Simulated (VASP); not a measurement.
# LaOsN3 (Pm-3m) in VASP: notebook

Aim: see how the results for LaOsN3 move with the level of theory and the settings. Levels: LDA, BLYP+D3(BJ). Tasks: single point.

All numbers are computed with VASP 6.6.1; they aren't measurements. Logs are shortened: lines on timing, memory, paths and dates and some standing lists are left out, and cuts for length are marked.

## 1. The cell of the first run

The structure is cubic, space group Pm-3m (No. 221). Conventional cell: a = 3.879 Å, b = 3.879 Å, c = 3.879 Å, α = 90.00°, β = 90.00°, γ = 90.00°. Within 3.6 Å of La (site symmetry m-3m) lie 12 N at 2.74 Å and 8 Os at 3.36 Å. Within 2.6 Å of Os (site symmetry m-3m) lie 6 N at 1.94 Å. N (site symmetry 4/mmm) has 2 Os at 1.94 Å within 2.6 Å.

## 2. Single point, LDA

The input, INCAR:

```
ALGO = Normal
EDIFF = 1E-6
ENCUT = 700
GGA_COMPAT = F
ISIF = 2
ISMEAR = 1
LASPH = T
LCHARG = F
LMAXMIX = 6
LREAL = F
LWAVE = F
NBANDS = 29
NELM = 200
PREC = Accurate
SIGMA = 0.1
```

The input, KPOINTS:

```
k-points
0
Gamma
  7 7 7
```

The input, POSCAR:

```
LaOsN3
1.0
    3.8785945896      0.0000000000      0.0000000000
    0.0000000000      3.8785945896      0.0000000000
    0.0000000000      0.0000000000      3.8785945896
La Os N
1 1 3
Direct
    0.5000000000      0.5000000000      0.5000000000
    0.0000000000      0.0000000000      0.0000000000
    0.5000000000      0.0000000000      0.0000000000
    0.0000000000      0.5000000000      0.0000000000
    0.0000000000      0.0000000000      0.5000000000
```

Potentials or basis: VASP PAW LDA potentials, release 64 (La, Os_sv_GW, N).

Launch:

```
$ cat potpaw_LDA.64/La/POTCAR potpaw_LDA.64/Os_sv_GW/POTCAR potpaw_LDA.64/N/POTCAR > POTCAR
$ mpirun -np 1 vasp_std > vasp.out
```

OUTCAR:

```text
EDIFF = 1E-6
   ENCUT = 700
   ISIF = 2
   ISMEAR = 1
   LASPH = T
   LREAL = F
   NELM = 200
   PREC = Accurate

 ion  position               nearest neighbor table
   1  0.500  0.500  0.500-   2 3.36   2 3.36   2 3.36   2 3.36   2 3.36   2 3.36   2 3.36   2 3.36

   2  0.000  0.000  0.000-   3 1.94   4 1.94   5 1.94   5 1.94   4 1.94   3 1.94   1 3.36   1 3.36
                             1 3.36   1 3.36   1 3.36   1 3.36   1 3.36   1 3.36
   3  0.500  0.000  0.000-   2 1.94   2 1.94
   4  0.000  0.500  0.000-   2 1.94   2 1.94
   5  0.000  0.000  0.500-   2 1.94   2 1.94

  LATTYP: Found a simple cubic cell.
 ALAT       =     3.8785945896

  Lattice vectors:

 A1 = (   3.8785945896,   0.0000000000,   0.0000000000)
 A2 = (   0.0000000000,   3.8785945896,   0.0000000000)
 A3 = (   0.0000000000,   0.0000000000,   3.8785945896)

Analysis of symmetry for initial positions (statically):
=====================================================================
 Subroutine PRICEL returns:
 Original cell was already a primitive cell.

 Routine SETGRP: Setting up the symmetry group for a
 simple cubic supercell.

 Subroutine GETGRP returns: Found 48 space group operations
 (whereof 48 operations were pure point group operations)
 out of a pool of 48 trial point group operations.

The static configuration has the point symmetry O_h .

Analysis of symmetry for dynamics (positions and initial velocities):
=====================================================================
 Subroutine PRICEL returns:
 Original cell was already a primitive cell.

 Routine SETGRP: Setting up the symmetry group for a
 simple cubic supercell.

 Subroutine GETGRP returns: Found 48 space group operations
 (whereof 48 operations were pure point group operations)
 out of a pool of 48 trial point group operations.

The dynamic configuration has the point symmetry O_h .

 Subroutine INISYM returns: Found 48 space group operations
 (whereof 48 operations are pure point group operations),
 and found     1 'primitive' translations

----------------------------------------------------------------------------------------

                                     Primitive cell

  volume of cell :      58.3476

  direct lattice vectors                    reciprocal lattice vectors
     3.878594590  0.000000000  0.000000000     0.257825348  0.000000000  0.000000000
     0.000000000  3.878594590  0.000000000     0.000000000  0.257825348  0.000000000
     0.000000000  0.000000000  3.878594590     0.000000000  0.000000000  0.257825348

  length of vectors
     3.878594590  3.878594590  3.878594590     0.257825348  0.257825348  0.257825348

  position of ions in fractional coordinates (direct lattice)
     0.500000000  0.500000000  0.500000000
     0.000000000  0.000000000  0.000000000
     0.500000000  0.000000000  0.000000000
     0.000000000  0.500000000  0.000000000
     0.000000000  0.000000000  0.500000000

  ion indices of the primitive-cell ions
   primitive index   ion index
                 1           1
                 2           2
                 3           3
                 4           4
                 5           5

----------------------------------------------------------------------------------------

 KPOINTS: k-points

Automatic generation of k-mesh.
 Grid dimensions read from file:
 generate k-points for:    7    7    7

 Generating k-lattice:

  Cartesian coordinates                     Fractional coordinates (reciprocal lattice)
     0.036832193  0.000000000  0.000000000     0.142857143  0.000000000  0.000000000
     0.000000000  0.036832193  0.000000000     0.000000000  0.142857143  0.000000000
     0.000000000  0.000000000  0.036832193     0.000000000  0.000000000  0.142857143

  Length of vectors
     0.036832193  0.036832193  0.036832193

  Shift w.r.t. Gamma in fractional coordinates (k-lattice)
     0.000000000  0.000000000  0.000000000

 Subroutine IBZKPT returns following result:
 ===========================================

 Found     20 irreducible k-points:

 Following reciprocal coordinates:
            Coordinates               Weight
  0.000000  0.000000  0.000000      1.000000
  0.142857  0.000000  0.000000      6.000000
  0.285714  0.000000  0.000000      6.000000
  0.428571  0.000000  0.000000      6.000000
  0.142857  0.142857  0.000000     12.000000
  0.285714  0.142857  0.000000     24.000000
[... 12 lines left out ...]
  0.428571  0.428571  0.285714     24.000000
  0.428571  0.428571  0.428571      8.000000
   k-points           NKPTS =     20   k-points in BZ     NKDIM =     20   number of bands    NBANDS=     29
   number of dos      NEDOS =    301   number of ions     NIONS =      5
   total plane-waves  NPLWV =  46656
   dimension x,y,z NGX =    36 NGY =   36 NGZ =   36
   dimension x,y,z NGXF=    72 NGYF=   72 NGZF=   72
   ions per type =               1   1   3
   NGX,Y,Z   is equivalent  to a cutoff of  15.43, 15.43, 15.43 a.u.
   NGXF,Y,Z  is equivalent  to a cutoff of  30.86, 30.86, 30.86 a.u.
 SYSTEM =  unknown system
   PREC   = accura    normal or accurate (medium, high low for compatibility)
   ISTART =      0    job   : 0-new  1-cont  2-samecut
   ICHARG =      2    charge: 1-file 2-atom 10-const
   ISPIN  =      1    spin polarized calculation?
   LNONCOLLINEAR =      F non collinear calculations
   LSORBIT =      F    spin-orbit coupling
   LASPH  =      T    aspherical Exc in radial PAW
   ENCUT  =  700.0 eV  51.45 Ry    7.17 a.u.   8.37  8.37  8.37*2*pi/ulx,y,z
   NELM   =    200;   NELMIN=  2; NELMDL= -5     # of ELM steps
   EDIFF  = 0.1E-05   stopping-criterion for ELM
   LREAL  =      F    real-space projection
   EDIFFG = 0.1E-04   stopping-criterion for IOM
   NSW    =      0    number of steps for IOM
   IBRION =     -1    ionic relax: 0-MD 1-quasi-New 2-CG
   NFREE  =      0    steps in history (QN), initial steepest desc. (CG)
   ISIF   =      2    stress and relaxation
   ISYM   =      2    0-nonsym 1-usesym 2-fastsym
   POTIM  = 0.5000    time-step for ionic-motion
   TEBEG  =    0.0;   TEEND  =   0.0 temperature during run
   PSTRESS=    0.0 pullay stress
   NELECT =      42.0000    total number of electrons
   NUPDOWN=      -1.0000    fix difference up-down
   EMIN   =  10.00;   EMAX   =-10.00  energy-range for DOS
   EFERMI =   0.00;   METHOD = LEGACY
   ISMEAR =     1;   SIGMA  =   0.10  broadening in eV -4-tet -1-fermi 0-gaus
   EFERMI_NEDOS =   21; number of points for ismear=-14 and -15
   IALGO  =     38    algorithm
   IMIX   =      4    mixing-type and parameters
     AMIX     =   0.40;   BMIX     =  1.00
     AMIX_MAG =   1.60;   BMIX_MAG =  1.00
  volume/ion in A,a.u.               =      11.67        78.75
  Fermi-wavevector in a.u.,A,eV,Ry     =   1.467180  2.772569 29.288154  2.152619
  Thomas-Fermi vector in A             =   2.582829
   LORBIT       =      0    0 simple, 1 ext, 2 COOP (PROOUT), +10 PAW based schemes
   GGA     = CA    functional components
   LHFCALC =     F    Hartree Fock is set to
   AEXX    =    0.0000 exact exchange contribution
   IVDW    =     0    specifies the selected vdW correction
   LEPSILON=     F    determine dielectric tensor
   LRPA    =     F    only Hartree local field effects (RPA)
 non-spin polarized calculation
 Methfessel and Paxton  Order N= 1 SIGMA  =   0.10
  energy-cutoff  :      700.00
  volume of cell :       58.35
 maximum number of plane-waves:      2517
 NGX is ok and might be reduce to    36
   NGX = 17   NGY = 17   NGZ = 17

 number of electron      41.9999997 magnetization

 Free energy of the ion-electron system (eV)
  ---------------------------------------------------
  ext. energy  EPLUGINS =         0.00000000
  ---------------------------------------------------
  free energy    TOTEN  =       -49.52899541 eV

  energy without entropy =      -49.52864801  energy(sigma->0) =      -49.52887961

 E-fermi :  10.7612     XC(G=0): -12.8176

 val. band max:       10.7351147557   @ k =   0.2857   0.2857   0.1429
 cond. band min:      10.8006189130   @ k =   0.2857   0.2857   0.0000
 fundamental gap:      0.0655041573
 Fermi energy:        10.7611789225

 k-point     1 :       0.0000    0.0000    0.0000
  band No.  band energies     occupation
      1     -77.2184      2.00000
      2     -36.8383      2.00000
      3     -36.8383      2.00000
      4     -36.8383      2.00000
      5     -21.1200      2.00000
      6      -5.8034      2.00000
[... 21 lines left out ...]
     28      13.6358      0.00000
     29      13.9679      0.00000

 k-point     2 :       0.1429    0.0000    0.0000
  band No.  band energies     occupation
      1     -77.2182      2.00000
      2     -36.8407      2.00000
      3     -36.8381      2.00000
      4     -36.8381      2.00000
      5     -21.1057      2.00000
      6      -6.2503      2.00000
[... 21 lines left out ...]
     28      13.9261      0.00000
     29      13.9269      0.00000

 k-point     3 :       0.2857    0.0000    0.0000
  band No.  band energies     occupation
      1     -77.2181      2.00000
      2     -36.8460      2.00000
      3     -36.8375      2.00000
      4     -36.8375      2.00000
      5     -21.0733      2.00000
      6      -6.9074      2.00000
[... 21 lines left out ...]
     28      13.8614      0.00000
     29      13.9501      0.00000

 k-point     4 :       0.4286    0.0000    0.0000
  band No.  band energies     occupation
      1     -77.2181      2.00000
      2     -36.8503      2.00000
      3     -36.8371      2.00000
      4     -36.8371      2.00000
      5     -21.0470      2.00000
      6      -7.2993      2.00000
[... 469 lines left out ...]
     28      13.8443      0.00000
     29      13.8767      0.00000

 k-point    19 :       0.4286    0.4286    0.2857
  band No.  band energies     occupation
      1     -77.2179      2.00000
      2     -36.8480      2.00000
      3     -36.8480      2.00000
      4     -36.8434      2.00000
      5     -20.9566      2.00000
      6      -5.9011      2.00000
[... 21 lines left out ...]
     28      13.9101      0.00000
     29      13.9395      0.00000

 k-point    20 :       0.4286    0.4286    0.4286
  band No.  band energies     occupation
      1     -77.2179      2.00000
      2     -36.8475      2.00000
      3     -36.8475      2.00000
      4     -36.8475      2.00000
      5     -20.9368      2.00000
      6      -5.6402      2.00000
[... 21 lines left out ...]
     28      14.0358      0.00000
     29      14.0358      0.00000

------------------------ aborting loop because EDIFF is reached ----------------------------------------

  FORCE on cell =-STRESS in cart. coord.  units (eV):
  Direction    XX          YY          ZZ          XY          YZ          ZX
  --------------------------------------------------------------------------------------
  -------------------------------------------------------------------------------------
  Total        0.3239511      0.3239511      0.3239511     -0.0000000     -0.0000000     -0.0000000
  in kB        8.8954284      8.8954284      8.8954284     -0.0000000     -0.0000000     -0.0000000
  external PRESSURE =       8.8954284 kB  Pullay stress =       0.0000000 kB

 VOLUME and BASIS-vectors are now :
 -----------------------------------------------------------------------------
  energy-cutoff  :      700.00
  volume of cell :       58.35
      direct lattice vectors                 reciprocal lattice vectors
     3.878594590  0.000000000  0.000000000     0.257825348  0.000000000  0.000000000
     0.000000000  3.878594590  0.000000000     0.000000000  0.257825348  0.000000000
     0.000000000  0.000000000  3.878594590     0.000000000  0.000000000  0.257825348

 POSITION                                       TOTAL-FORCE (eV/Angst)
 -----------------------------------------------------------------------------------
      1.93930      1.93930      1.93930         0.000000      0.000000      0.000000
      0.00000      0.00000      0.00000         0.000000      0.000000      0.000000
      1.93930      0.00000      0.00000         0.000000      0.000000      0.000000
      0.00000      1.93930      0.00000         0.000000      0.000000      0.000000
      0.00000      0.00000      1.93930         0.000000      0.000000      0.000000
 -----------------------------------------------------------------------------------
    total drift:                                0.000000      0.000000     -0.000000

  FREE ENERGIE OF THE ION-ELECTRON SYSTEM (eV)
  ---------------------------------------------------
  free  energy   TOTEN  =       -49.5289954122 eV

  energy  without entropy=      -49.5286480131  energy(sigma->0) =      -49.52887961
```

Wall time 57 s (1 thread of Intel Xeon Platinum 8375C at 2.90GHz (Ice Lake), shared host); peak memory 0.22 GiB.

Results:

```
Free energy            : -49.5290 eV
Pressure               : 0.9 GPa
Band gap on the k mesh : zero (bands 21 and 22 overlap by 2.82 eV)
```

Caveat: spin-orbit coupling is left out, which moves the levels of the heavy elements.

## 3. Single point, BLYP+D3(BJ)

This run uses another cell than the first one, of 12.23 Å³/atom.

The input, INCAR:

```
PREC = Accurate ; ENCUT = 700
EDIFF = 1E-6 ; ISMEAR = 1
SIGMA = 0.1 ; LREAL = False
LASPH = True ; NELM = 200
ALGO = Normal ; ISIF = 2
LWAVE = False ; LCHARG = True
GGA = B5 ; ALDAX = 1.0
AGGAX = 1.0 ; AGGAC = 1.0
ALDAC = 0.0 ; IVDW = 12
VDW_S6 = 1.0 ; VDW_S8 = 2.6996
VDW_A1 = 0.4298 ; VDW_A2 = 4.2359
LELF = True ; LVHAR = True
NBANDS = 29 ; GGA_COMPAT = False
LMAXMIX = 6
```

The input, KPOINTS:

```
Automatic mesh
0
Gamma
  7 7 7
```

POSCAR, as its differences from that of step 2:

```diff
@@ -2,5 +2,5 @@
 1.0
-    3.8785945896      0.0000000000      0.0000000000
-    0.0000000000      3.8785945896      0.0000000000
-    0.0000000000      0.0000000000      3.8785945896
+    3.9398595885      0.0000000000      0.0000000000
+    0.0000000000      3.9398595885      0.0000000000
+    0.0000000000      0.0000000000      3.9398595885
 La Os N
```

Potentials or basis: VASP PAW PBE potentials, release 64 (La, Os_sv_GW, N).

Launch:

```
$ cat potpaw_PBE.64/La/POTCAR potpaw_PBE.64/Os_sv_GW/POTCAR potpaw_PBE.64/N/POTCAR > POTCAR
$ mpirun -np 1 vasp_std > vasp.out
```

Wall time 68 s (1 thread of Intel Xeon 6975P-C (Granite Rapids), shared host); peak memory 0.26 GiB.

The run converged. Its results:

```
Free energy                : -44.3275 eV
Pressure                   : 0.3 GPa
Band gap on the k mesh     : zero (bands 21 and 22 overlap by 2.61 eV)
Dispersion energy per atom : -0.750 eV
```

Levels at points of the mesh, in eV from the Fermi level:
| k point | band 19 | band 20 | band 21 | band 22 | band 23 | band 24 |
| --- | --- | --- | --- | --- | --- | --- |
| (0.00, 0.00, 0.00) | -2.32 | -2.32 | -0.85 | -0.85 | -0.85 | 0.82 |

Caveat: the PAW data sets were made with another functional, which shifts forces and pressure a little; spin-orbit coupling is left out, which moves the levels of the heavy elements.

The gap in the log of VASP goes by the Fermi energy; the results here count the filled bands.